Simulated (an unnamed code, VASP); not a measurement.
# Cross-check of Sn between VASP and the unnamed code

One calculation is typed for both programs; each brings its own data sets. How far apart do they land? The cell is taken from a series of runs on this material, whose earlier steps may have relaxed, scaled, displaced or heated it; both programs get it as it stands.

Program: the unnamed code. Level of theory: plane waves, with VASP 6.6.1 beside it; PBEsol. Results are calculated unless marked as measured.

### Step 1. Starting point

It takes space group Imma (No. 74, orthorhombic). Conventional cell: a = 4.532 Å, b = 4.633 Å, c = 6.601 Å, α = 90.00°, β = 90.00°, γ = 90.00°. Sn has 4 Sn at 2.82 to 2.83 Å nearest.

As a file:

```cif
data_structure
_symmetry_space_group_name_H-M 'P 1'
_symmetry_Int_Tables_number 1
_cell_length_a 4.6255
_cell_length_b 4.6255
_cell_length_c 4.5324
_cell_angle_alpha 60.663
_cell_angle_beta 60.663
_cell_angle_gamma 60.113
_cell_volume 69.31
loop_
_atom_site_label
_atom_site_type_symbol
_atom_site_fract_x
_atom_site_fract_y
_atom_site_fract_z
_atom_site_occupancy
Sn1 Sn 0.49803 0.49803 0.50197 1
Sn2 Sn 0.75197 0.75197 0.74803 1
```

### Step 2. VASP: zone-centre phonons, PBEsol

Second derivatives magnify differences that forces hide, and they need a tight electronic threshold.

Lines of VASP's logs that name or quote its potential files are left out.

INCAR

```
SYSTEM = Sn
PREC = Accurate
ENCUT = 500
EDIFF = 1E-08
NELM = 120
ISMEAR = 1
SIGMA = 0.2
LREAL = .FALSE.
ALGO = Normal
GGA = PS
NBANDS = 20
LORBIT = 11
LWAVE = .FALSE.
LCHARG = .FALSE.
ISIF = 2
IBRION = 8
LASPH = .TRUE.
GGA_COMPAT = .FALSE.
KPAR = 2
```

POSCAR

```
Sn
1.0
   -0.0357055622      3.2405871078      3.3003360880
    3.2405871078     -0.0357055622      3.3003360880
    3.2048815457      3.2048815457      0.0000000000
Sn
2
Direct
    0.4980273146      0.4980273146      0.5019726854
    0.7519726854      0.7519726854      0.7480273146
```

KPOINTS

```
Automatic mesh
0
Gamma
12 12 12
0 0 0
```

Potentials, in the order of the species: Sn_d (PBE family, release 64).

The run is started by

```console
$ mpirun -np 2 vasp_std
```

Numbers of over 12 decimals in the logs are rounded to 6 here.

Output:

```text
[banner, memory and clock lines left out]
running    2 mpi-ranks, on    1 nodes
 distrk:  each k-point on    1 cores,    2 groups
 distr:  one band on    1 cores,    1 groups

 POSCAR found type information on POSCAR Sn
 POSCAR found :  1 types and       2 ions
|                                                                             |
|               ----> ADVICE to this user running VASP <----                  |
|                                                                             |
|     You enforced a specific xc type in the INCAR file but a different       |
|     [... a line on the potential file left out ...]
|     I HOPE YOU KNOW WHAT YOU ARE DOING!                                     |
|                                                                             |

 LDA part: xc-table for (Slater+PW92), standard interpolation
 POSCAR, INCAR and KPOINTS ok, starting setup
 FFT: planning ... GRIDC
 FFT: planning ... GRID_SOFT
 FFT: planning ... GRID
 WAVECAR not read
 entering main loop
       N       E                     dE             d eps       ncg     rms          rms(c)
DAV:   1     0.220971665666E+03    0.22097E+03   -0.14800E+04 11264   0.198E+03
DAV:   2     0.145846981998E+02   -0.20639E+03   -0.20269E+03 11264   0.439E+02
DAV:   3    -0.782555089021E+01   -0.22410E+02   -0.22287E+02 12840   0.142E+02
DAV:   4    -0.853658890459E+01   -0.71104E+00   -0.71061E+00 12632   0.285E+01
DAV:   5    -0.856150620582E+01   -0.24917E-01   -0.24917E-01 15464   0.519E+00    0.321E+00
DAV:   6    -0.849238646820E+01    0.69120E-01   -0.43509E-02 15096   0.276E+00    0.181E+00
DAV:   7    -0.845923756310E+01    0.33149E-01   -0.53898E-02 12692   0.263E+00    0.165E-01
DAV:   8    -0.846016340614E+01   -0.92584E-03   -0.71218E-03 12260   0.103E+00    0.537E-02
DAV:   9    -0.846041699096E+01   -0.25358E-03   -0.35126E-04 13812   0.145E-01    0.119E-02
DAV:  10    -0.846042947701E+01   -0.12486E-04   -0.21067E-05 13404   0.404E-02    0.520E-03
DAV:  11    -0.846043122276E+01   -0.17458E-05   -0.31860E-06 13876   0.125E-02    0.104E-03
DAV:  12    -0.846043114938E+01    0.73381E-07   -0.27211E-07 13172   0.518E-03    0.578E-04
DAV:  13    -0.846043116034E+01   -0.10961E-07   -0.30260E-08 10732   0.132E-03    0.158E-04
DAV:  14    -0.846043115588E+01    0.44661E-08   -0.36620E-09  7340   0.681E-04
   1 F= -.84604312E+01 E0= -.84603731E+01  d E =-.174081E-03
 Linear response reoptimize wavefunctions to high precision
DAV:   1    -0.846043115996E+01   -0.40882E-08   -0.15349E-09  7952   0.525E-04
DAV:   2    -0.846043115999E+01   -0.25921E-10   -0.40020E-10  6456   0.213E-04
 Linear response DOF=           2
 Linear response progress:
  Degree of freedom:   1/  2
       N       E                     dE             d eps       ncg     rms          rms(c)
RMM:   1    -0.214095393748E+00   -0.21410E+00    0.56200E-01 43520   0.101E+01
RMM:   2    -0.220772335390E+00   -0.66769E-02   -0.19782E-02 60816   0.117E+00    0.695E-02
RMM:   3    -0.220937975607E+00   -0.16564E-03   -0.16221E-03 64107   0.324E-01    0.323E-02
RMM:   4    -0.220843609251E+00    0.94366E-04   -0.11280E-04 63576   0.977E-02    0.114E-02
RMM:   5    -0.220832867383E+00    0.10742E-04   -0.17521E-05 64991   0.330E-02    0.387E-03
RMM:   6    -0.220832504784E+00    0.36260E-06   -0.27987E-06 64462   0.956E-03    0.187E-03
RMM:   7    -0.220830196837E+00    0.23079E-05   -0.95557E-09 64344   0.346E-03    0.306E-04
RMM:   8    -0.220827933132E+00    0.22637E-05    0.11905E-07 67486   0.124E-03    0.240E-04
RMM:   9    -0.220825838931E+00    0.20942E-05    0.10398E-07 65574   0.516E-04    0.558E-05
RMM:  10    -0.220826272444E+00   -0.43351E-06    0.92892E-08 69473   0.216E-04    0.319E-05
RMM:  11    -0.220826245117E+00    0.27328E-07    0.23422E-07 66740   0.110E-04    0.614E-06
RMM:  12    -0.220826239546E+00    0.55709E-08    0.12161E-07 71391   0.603E-05    0.567E-06
RMM:  13    -0.220826228850E+00    0.10696E-07    0.12168E-07 71694   0.380E-05    0.301E-06
RMM:  14    -0.220826213131E+00    0.15718E-07    0.10709E-07 79538   0.280E-05    0.145E-06
RMM:  15    -0.220826197657E+00    0.15474E-07    0.99441E-08 77922   0.232E-05    0.219E-07
RMM:  16    -0.220826195984E+00    0.16730E-08    0.96090E-08 64947   0.205E-05    0.271E-07
 first order change of Fermi-energy   0.31674E-04
 force on displaced ion       1 direction 1 :  -7.289   0.007   0.000
 Linear response progress:
  Degree of freedom:   2/  2
       N       E                     dE             d eps       ncg     rms          rms(c)
RMM:   1    -0.214245823693E+00   -0.21425E+00    0.53999E-01 14045   0.995E+00
RMM:   2    -0.220890761874E+00   -0.66449E-02   -0.19804E-02 19625   0.116E+00    0.703E-02
RMM:   3    -0.221057132203E+00   -0.16637E-03   -0.16264E-03 20689   0.324E-01    0.328E-02
RMM:   4    -0.220965033967E+00    0.92098E-04   -0.11437E-04 20614   0.977E-02    0.114E-02
RMM:   5    -0.220955691357E+00    0.93426E-05   -0.16007E-05 20979   0.330E-02    0.383E-03
RMM:   6    -0.220955127285E+00    0.56407E-06   -0.13552E-06 20701   0.955E-03    0.181E-03
RMM:   7    -0.220952580404E+00    0.25469E-05   -0.25391E-07 20665   0.349E-03    0.295E-04
RMM:   8    -0.220950101064E+00    0.24793E-05   -0.45775E-08 21387   0.124E-03    0.220E-04
RMM:   9    -0.220948118312E+00    0.19828E-05   -0.14558E-08 21015   0.510E-04    0.520E-05
RMM:  10    -0.220948582036E+00   -0.46372E-06    0.57049E-10 22121   0.214E-04    0.317E-05
RMM:  11    -0.220948524818E+00    0.57218E-07    0.26683E-08 21379   0.109E-04    0.673E-06
RMM:  12    -0.220948511288E+00    0.13530E-07    0.27904E-08 22848   0.589E-05    0.594E-06
RMM:  13    -0.220948496480E+00    0.14809E-07    0.30445E-08 22174   0.362E-05    0.326E-06
RMM:  14    -0.220948478392E+00    0.18088E-07    0.15808E-08 22705   0.258E-05    0.160E-06
RMM:  15    -0.220948457046E+00    0.21346E-07    0.92213E-09 21690   0.208E-05    0.246E-07
RMM:  16    -0.220948461433E+00   -0.43870E-08    0.40975E-09 15403   0.177E-05    0.536E-07
 first order change of Fermi-energy  -0.23936E+00
 force on displaced ion       1 direction 3 :   0.000   0.000  -7.389
 Linear response finished
```

From OUTCAR (step 2):

```text
ion  position               nearest neighbor table
   1  0.498  0.498  0.502-   2 2.82   2 2.82   2 2.83   2 2.83
   2  0.752  0.752  0.748-   1 2.82   1 2.82   1 2.83   1 2.83

  LATTYP: Found a body centered orthorhombic cell.
 ALAT       =     4.5323869477
 B/A-ratio  =     1.0222819856
 C/A-ratio  =     1.4563346537

 Subroutine GETGRP returns: Found  8 space group operations
 (whereof  4 operations were pure point group operations)

The static configuration has the point symmetry C_2v.
 The point group associated with its full space group is D_2h.

 Found    280 irreducible k-points:

   k-points           NKPTS =    280   k-points in BZ     NKDIM =    280   number of bands    NBANDS=     20

   dimension x,y,z NGX =    36 NGY =   36 NGZ =   36
   dimension x,y,z NGXF=    72 NGYF=   72 NGZF=   72

   ENCUT  =  500.0 eV  36.75 Ry    6.06 a.u.   8.43  8.43  8.26*2*pi/ulx,y,z

   NELECT =      28.0000    total number of electrons

 k-points in reciprocal lattice and weights: Automatic mesh
   0.00000000  0.00000000  0.00000000       0.001
   0.08333333 -0.00000000  0.00000000       0.002
   0.16666667 -0.00000000  0.00000000       0.002
   0.25000000  0.00000000  0.00000000       0.002
   0.33333333 -0.00000000  0.00000000       0.002
   0.41666667 -0.00000000  0.00000000       0.002
   0.50000000  0.00000000  0.00000000       0.001
   0.08333333  0.08333333  0.00000000       0.001
   0.16666667  0.08333333  0.00000000       0.002
[...]
0.25000000  0.25000000  0.50000000       0.001
  -0.25000000  0.25000000  0.50000000       0.001

 average (electrostatic) potential at core
       1-101.4504       2-101.4504

  Total        0.2192340      0.2192340     -0.0289199      0.2478075      0.0000000      0.0000000
  in kB        5.0679877      5.0679877     -0.6685365      5.7285166      0.0000000      0.0000000
  external PRESSURE =       3.1558130 kB  Pullay stress =       0.0000000 kB

  energy-cutoff  :      500.00
  volume of cell :       69.31
      direct lattice vectors                 reciprocal lattice vectors
    -0.035705562  3.240587108  3.300336088    -0.152611519  0.152611519  0.151499722
     3.240587108 -0.035705562  3.300336088     0.152611519 -0.152611519  0.151499722
     3.204881546  3.204881546  0.000000000     0.156012006  0.156012006 -0.151499722

 POSITION                                       TOTAL-FORCE (eV/Angst)
 -----------------------------------------------------------------------------------
      3.20488      3.20488      3.28732        -0.000000     -0.000000      0.000223
      4.80732      4.80732      4.96353         0.000000      0.000000     -0.000223
 -----------------------------------------------------------------------------------
    total drift:                                0.000000     -0.000000     -0.000000

 Eigenvectors and eigenvalues of the dynamical matrix
 ----------------------------------------------------

   1 f  =    5.515751 THz    34.656489 2PiTHz  183.985666 cm-1    22.811305 meV
             X         Y         Z           dx          dy          dz
      3.204882  3.204882  3.287315    -0.000000   -0.000000    0.707107
      4.807322  4.807322  4.963525     0.000000    0.000000   -0.707107

   2 f  =    5.481022 THz    34.438276 2PiTHz  182.827209 cm-1    22.667675 meV
             X         Y         Z           dx          dy          dz
      3.204882  3.204882  3.287315     0.500000   -0.500000   -0.000000
      4.807322  4.807322  4.963525    -0.500000    0.500000    0.000000

   3 f  =    5.475841 THz    34.405725 2PiTHz  182.654404 cm-1    22.646250 meV
             X         Y         Z           dx          dy          dz
      3.204882  3.204882  3.287315    -0.500000   -0.500000   -0.000000
      4.807322  4.807322  4.963525     0.500000    0.500000    0.000000

   4 f  =    0.000000 THz     0.000000 2PiTHz    0.000002 cm-1     0.000000 meV
             X         Y         Z           dx          dy          dz
      3.204882  3.204882  3.287315    -0.215770   -0.519200    0.428806
      4.807322  4.807322  4.963525    -0.215770   -0.519200    0.428806

   5 f  =    0.000000 THz     0.000000 2PiTHz    0.000002 cm-1     0.000000 meV
             X         Y         Z           dx          dy          dz
      3.204882  3.204882  3.287315     0.659111   -0.070629    0.246138
      4.807322  4.807322  4.963525     0.659111   -0.070629    0.246138

   6 f/i=    0.000000 THz     0.000000 2PiTHz    0.000001 cm-1     0.000000 meV
             X         Y         Z           dx          dy          dz
      3.204882  3.204882  3.287315    -0.137898    0.474808    0.505511
      4.807322  4.807322  4.963525    -0.137898    0.474808    0.505511

 ELASTIC MODULI CONTR FROM IONIC RELAXATION (kBar)
 Direction    XX          YY          ZZ          XY          YZ          ZX
 --------------------------------------------------------------------------------
 XX          -0.1106     -0.1106     -0.3131     -4.8849     -0.0000      0.0000
 YY          -0.1106     -0.1106     -0.3131     -4.8849      0.0000      0.0000
 ZZ          -0.3131     -0.3131     -0.8863    -13.8294      0.0000      0.0000
 XY          -4.8849     -4.8849    -13.8294   -215.7931      0.0000      0.0000
 YZ          -0.0000      0.0000      0.0000      0.0000   -221.8168    -13.8410
 ZX           0.0000      0.0000      0.0000      0.0000    -13.8410   -206.5092
 --------------------------------------------------------------------------------
```

(Continued in part 2 of 2.)

[Lines on the potential files, build, host, timing and source positions are cut from VASP's logs without a mark.]

[Logs are printed without paths, hosts, clocks, repeated set-up lines and the standing remarks that a program may print on its own settings, such as how far it seeks lower states.]

[Hosts, paths, dates, database ids (printed as entryN), source tags and the programs' standing remarks are cut or masked in the printed files.]

[VASP runs that did not converge can be left out without a line of their own.]
